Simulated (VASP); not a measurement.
## Cs2Se (P-3m1): band edges, masses and strain

The runs below take Cs2Se at its given cell and follow the band edges through several levels. The start is a computed cell from the Materials Project.

Program: VASP 6.6.1. Level of theory: LDA; plane waves and PAW (Cs_sv, Se), in the first sound run; inputs show where later runs differ. Results are calculated unless marked as measured.

## (1) Starting point

The structure is trigonal, space group P-3m1 (No. 164). Conventional cell: a = 5.505 Å, b = 5.505 Å, c = 6.626 Å, α = 90.00°, β = 90.00°, γ = 120.00°. Nearest to Cs lie 3 Se at 3.55 Å. Se has 6 Cs at 3.55 Å nearest. Farther neighbours and most contacts between anions are not listed.

## (2) Relaxation of the atoms

The cell is kept as given; the atoms are relaxed first, so that no residual force shifts the band edges.

Contents of INCAR:

```
SYSTEM = Cs2Se
PREC = Accurate
ENCUT = 400
EDIFF = 1E-06
NELM = 100
ISMEAR = 0
SIGMA = 0.02
LREAL = .FALSE.
ALGO = Normal
GGA = CA
NBANDS = 18
LORBIT = 11
LWAVE = .FALSE.
LCHARG = .FALSE.
KPAR = 4
IBRION = 2
NSW = 40
ISIF = 2
EDIFFG = -0.005
```

Contents of POSCAR:

```
Cs2Se
1.0
    5.5050069140      0.0000000000      0.0000000000
   -2.7525034570      4.7674758360      0.0000000000
    0.0000000000      0.0000000000      6.6264140000
Cs Se
2 1
Direct
    0.6666666670      0.3333333330      0.7609810000
    0.3333333330      0.6666666670      0.2390190000
    0.0000000000      0.0000000000      0.0000000000
```

Contents of KPOINTS:

```
Automatic mesh
0
Gamma
6 6 4
0 0 0
```

PAW data sets: Cs_sv and Se (LDA family, release 64).

Started as:

```sh
> mpirun -np 4 vasp_std
```

The log of the run:

```text
[banner, memory and clock lines left out]
running    4 mpi-ranks, on    1 nodes
 distrk:  each k-point on    1 cores,    4 groups
 distr:  one band on    1 cores,    1 groups

 POSCAR found type information on POSCAR CsSe
 POSCAR found :  2 types and       3 ions
 LDA part: xc-table for (Slater(with rela. corr.)+CA(PZ))
 , standard interpolation
 POSCAR, INCAR and KPOINTS ok, starting setup
 FFT: planning ... GRIDC
 FFT: planning ... GRID_SOFT
 FFT: planning ... GRID
 WAVECAR not read
 entering main loop
       N       E                     dE             d eps       ncg     rms          rms(c)
DAV:   1     0.136432064436E+03    0.13643E+03   -0.78313E+03   864   0.852E+02
DAV:   2     0.274551841580E+01   -0.13369E+03   -0.13038E+03  1126   0.168E+02
DAV:   3    -0.107354220074E+02   -0.13481E+02   -0.13465E+02   948   0.596E+01
DAV:   4    -0.109154109856E+02   -0.17999E+00   -0.17995E+00  1264   0.844E+00
DAV:   5    -0.109166678145E+02   -0.12568E-02   -0.12568E-02  1088   0.636E-01    0.369E+00
DAV:   6    -0.933134234290E+01    0.15853E+01   -0.38539E+00   908   0.563E+00    0.191E+00
DAV:   7    -0.909102797416E+01    0.24031E+00   -0.13217E+00  1128   0.348E+00    0.112E+00
DAV:   8    -0.907245340388E+01    0.18575E-01   -0.18738E-01   954   0.150E+00    0.375E-01
DAV:   9    -0.906670796232E+01    0.57454E-02   -0.26682E-01  1020   0.156E+00    0.428E-01
DAV:  10    -0.905904264332E+01    0.76653E-02   -0.33179E-02   966   0.655E-01    0.115E-01
DAV:  11    -0.905932864525E+01   -0.28600E-03   -0.12651E-02   982   0.295E-01    0.640E-02
DAV:  12    -0.905904702007E+01    0.28163E-03   -0.23892E-03   984   0.162E-01    0.101E-02
DAV:  13    -0.905906116174E+01   -0.14142E-04   -0.12377E-04  1050   0.465E-02    0.900E-03
DAV:  14    -0.905906114555E+01    0.16193E-07   -0.21463E-06   952   0.726E-03
   1 F= -.90590611E+01 E0= -.90590611E+01  d E =-.905906E+01
 curvature:   0.00 expect dE= 0.000E+00 dE for cont linesearch  0.000E+00
 trial: gam= 0.00000 g(F)=  0.476E-02 g(S)=  0.000E+00 ort = 0.000E+00 (trialstep = 0.100E+01)
 search vector abs. value=  0.476E-02
 bond charge predicted
       N       E                     dE             d eps       ncg     rms          rms(c)
DAV:   1    -0.906284522599E+01   -0.37841E-02   -0.37698E-01   870   0.293E+00    0.782E-02
DAV:   2    -0.906370172766E+01   -0.85650E-03   -0.94277E-03   908   0.506E-01    0.374E-02
DAV:   3    -0.906367815048E+01    0.23577E-04   -0.66269E-05  1194   0.516E-02    0.260E-02
DAV:   4    -0.906366129869E+01    0.16852E-04   -0.79254E-05   962   0.478E-02    0.754E-03
DAV:   5    -0.906366211043E+01   -0.81174E-06   -0.99404E-06   974   0.164E-02
   2 F= -.90636621E+01 E0= -.90636621E+01  d E =-.460096E-02
[...]
3 F= -.90754811E+01 E0= -.90754811E+01  d E =-.164199E-01
[...]
4 F= -.90903677E+01 E0= -.90903677E+01  d E =-.313066E-01
[...]
5 F= -.90872928E+01 E0= -.90872928E+01  d E =-.282317E-01
 curvature:   7.82 expect dE= 0.634E-02 dE for cont linesearch  0.634E-02
 ZBRENT: bracketing found
 ZBRENT: interpolating
 opt :  15.2858  next Energy=    -9.094457 (dE=-0.354E-01)
 bond charge predicted
       N       E                     dE             d eps       ncg     rms          rms(c)
DAV:   1    -0.905632616597E+01    0.30966E-01   -0.16874E+01   864   0.197E+01    0.540E-01
DAV:   2    -0.909599840752E+01   -0.39672E-01   -0.44020E-01   924   0.347E+00    0.249E-01
DAV:   3    -0.909489607576E+01    0.11023E-02   -0.32125E-03  1138   0.369E-01    0.172E-01
DAV:   4    -0.909415533254E+01    0.74074E-03   -0.34221E-03   942   0.318E-01    0.551E-02
DAV:   5    -0.909419955489E+01   -0.44222E-04   -0.47772E-04   984   0.111E-01    0.309E-02
DAV:   6    -0.909419919713E+01    0.35775E-06   -0.22392E-05  1060   0.276E-02    0.743E-03
DAV:   7    -0.909419846584E+01    0.73129E-06   -0.24633E-06  1052   0.108E-02
   6 F= -.90941985E+01 E0= -.90941985E+01  d E =-.351373E-01
 curvature:  -5.04 expect dE=-0.371E-05 dE for cont linesearch -0.371E-05
 trial: gam= 0.00000 g(F)=  0.736E-06 g(S)=  0.000E+00 ort =-0.592E-04 (trialstep = 0.386E+01)
 search vector abs. value=  0.736E-06
 reached required accuracy - stopping structural energy minimisation
```

Elapsed: 54 s, on 4 MPI ranks of Intel Xeon Platinum 8488C (Sapphire Rapids), shared host; peak memory 0.86 GiB.

Lines that name or quote the potential files are left out of all logs, and their timing lines are given in words.

OUTCAR, selected parts (step 2):

```text
ion  position               nearest neighbor table
   1  0.667  0.333  0.761-
   2  0.333  0.667  0.239-
   3  0.000  0.000  0.000-

  LATTYP: Found a hexagonal cell.
 ALAT       =     5.5050069140
 C/A-ratio  =     1.2037067534

 Subroutine GETGRP returns: Found 12 space group operations
 (whereof 12 operations were pure point group operations)

The static configuration has the point symmetry D_3d.

 Found     24 irreducible k-points:

   k-points           NKPTS =     24   k-points in BZ     NKDIM =     24   number of bands    NBANDS=     18

   dimension x,y,z NGX =    36 NGY =   36 NGZ =   48
   dimension x,y,z NGXF=    72 NGYF=   72 NGZF=   96

   ENCUT  =  400.0 eV  29.40 Ry    5.42 a.u.   8.98  8.98 10.81*2*pi/ulx,y,z

   NELECT =      24.0000    total number of electrons

 k-points in reciprocal lattice and weights: Automatic mesh
   0.00000000  0.00000000  0.00000000       0.007
   0.16666667  0.00000000  0.00000000       0.042
   0.33333333 -0.00000000  0.00000000       0.042
   0.50000000 -0.00000000  0.00000000       0.021
   0.16666667  0.16666667  0.00000000       0.042
   0.33333333  0.16666667  0.00000000       0.083
   0.33333333  0.33333333  0.00000000       0.014
   0.00000000  0.00000000  0.25000000       0.014
   0.16666667  0.00000000  0.25000000       0.042
[...]
0.33333333  0.16666667  0.50000000       0.083
   0.33333333  0.33333333  0.50000000       0.014

 average (electrostatic) potential at core
       1 -49.9584       2 -49.9584       3 -61.9580

 E-fermi :   0.1035

 k-point     1 :       0.0000    0.0000    0.0000
  band No.  band energies     occupation
    ...
      8      -8.1673      2.00000
      9      -8.1673      2.00000
     10      -0.5947      2.00000
     11      -0.4540      2.00000
     12      -0.4540      2.00000
     13       1.0527      0.00000
     14       3.7206      0.00000
     15       4.2144      0.00000
     16       4.2144      0.00000
     17       4.8739      0.00000
    ...

 k-point     2 :       0.1667    0.0000    0.0000
  band No.  band energies     occupation
    ...
      8      -8.1457      2.00000
      9      -8.0815      2.00000
     10      -0.5985      2.00000
     11      -0.4528      2.00000
     12      -0.3842      2.00000
     13       1.5074      0.00000
     14       3.1903      0.00000
     15       3.9874      0.00000
     16       4.1880      0.00000
     17       4.9139      0.00000
    ...

 k-point     3 :       0.3333   -0.0000    0.0000
  band No.  band energies     occupation
    ...
      8      -8.1187      2.00000
      9      -8.0255      2.00000
     10      -0.6585      2.00000
     11      -0.2465      2.00000
     12      -0.1711      2.00000
     13       2.2461      0.00000
     14       2.7658      0.00000
     15       3.2937      0.00000
     16       4.2245      0.00000
     17       5.3631      0.00000
    ...

  Total       -0.8799905     -0.8799905     -0.3529190      0.0000000      0.0000000      0.0000000
  in kB       -8.1070643     -8.1070643     -3.2513276      0.0000000      0.0000000      0.0000000
  external PRESSURE =      -6.4884854 kB  Pullay stress =       0.0000000 kB

  energy-cutoff  :      400.00
  volume of cell :      173.91
      direct lattice vectors                 reciprocal lattice vectors
     5.505006914  0.000000000  0.000000000     0.181652815  0.104877301  0.000000000
    -2.752503457  4.767475836  0.000000000     0.000000000  0.209754603  0.000000000
     0.000000000  0.000000000  6.626414000     0.000000000  0.000000000  0.150911187

 POSITION                                       TOTAL-FORCE (eV/Angst)
 -----------------------------------------------------------------------------------
      2.75250      1.58916      5.20642         0.000000     -0.000000     -0.002762
     -0.00000      3.17832      1.42000        -0.000000      0.000000      0.002762
      0.00000      0.00000      0.00000        -0.000000      0.000000     -0.000000
 -----------------------------------------------------------------------------------
    total drift:                                0.000000     -0.000000     -0.000000

  FREE ENERGIE OF THE ION-ELECTRON SYSTEM (eV)
  ---------------------------------------------------
  free  energy   TOTEN  =        -9.0941984658 eV

  energy  without entropy=       -9.0941984658  energy(sigma->0) =       -9.09419847

 reached required accuracy - stopping structural energy minimisation

 total charge
# of ion       s       p       d       tot
------------------------------------------
    1        1.845   4.662   0.052   6.559
    2        1.845   4.662   0.052   6.559
    3        1.447   2.377   0.002   3.826
--------------------------------------------------
tot          5.136  11.702   0.107  16.944

[... 3 further parts left out ...]
```

The gap is read on the k-mesh alone, so it is an upper bound where the band edges lie off the mesh. The run keeps the 12 symmetry operations of its start, so it cannot find a distortion of lower symmetry.

Relaxation path:

| step | energy less that of the first step (eV) | largest force (eV/Å) |
| --- | --- | --- |
| 1 | 0.0000 | 0.2222 |
| 2 | -0.0046 | 0.2068 |
| 3 | -0.0164 | 0.1596 |
| 4 | -0.0313 | 0.0722 |
| 5 | -0.0282 | 0.0917 |
| 6 | -0.0351 | 0.0028 |

The atoms that moved most (Å):

| atom | dx | dy | dz | length |
| --- | --- | --- | --- | --- |
| Cs2 | 0.000 | 0.000 | -0.164 | 0.164 |
| Cs1 | 0.000 | 0.000 | 0.164 | 0.164 |

Final coordinates:

```
Cs Se
1.0
     5.50501    0.00000    0.00000
    -2.75250    4.76748    0.00000
     0.00000    0.00000    6.62641
Cs Se
2 1
Direct
  0.66667 0.33333 0.78571
  0.33333 0.66667 0.21429
  0.00000 0.00000 0.00000
```

Numbers from this step:

```
SCF cycles                     : 48
electrons                      : 24
bands                          : 18
irreducible k-points           : 24
symmetry operations            : 12
free energy (TOTEN)            : -9.094 eV
Fermi energy                   : 0.1035 eV
pressure                       : -0.6488 GPa
metallic                       : no
valence top at k               : 0.5, 0, 0
conduction bottom at k         : 0, 0, 0
least direct gap at k          : 0, 0, 0
gap on the k-mesh              : 1.068 eV
least direct gap on the k-mesh : 1.507 eV
```

The relaxation ends 12 meV an atom lower, with a largest force of 0.0028 eV/Å.

[end of part 1 of 11]

[Lines on the potential files, build, host, timing and source positions are cut from VASP's logs without a mark.]

[Logs are printed without paths, hosts, clocks, repeated set-up lines and the standing remarks that a program may print on its own settings, such as how far it seeks lower states.]

[Hosts, paths, dates, database ids (printed as entryN), source tags and the programs' standing remarks are cut or masked in the printed files.]

[In band tables of VASP the shares of atoms and orbitals are scaled to a sum of 1 inside the atoms' spheres.]

[Gaps and slopes under strain along one axis are those of the sampled path and mesh points; where strain splits equal valleys, another of them can be the edge.]
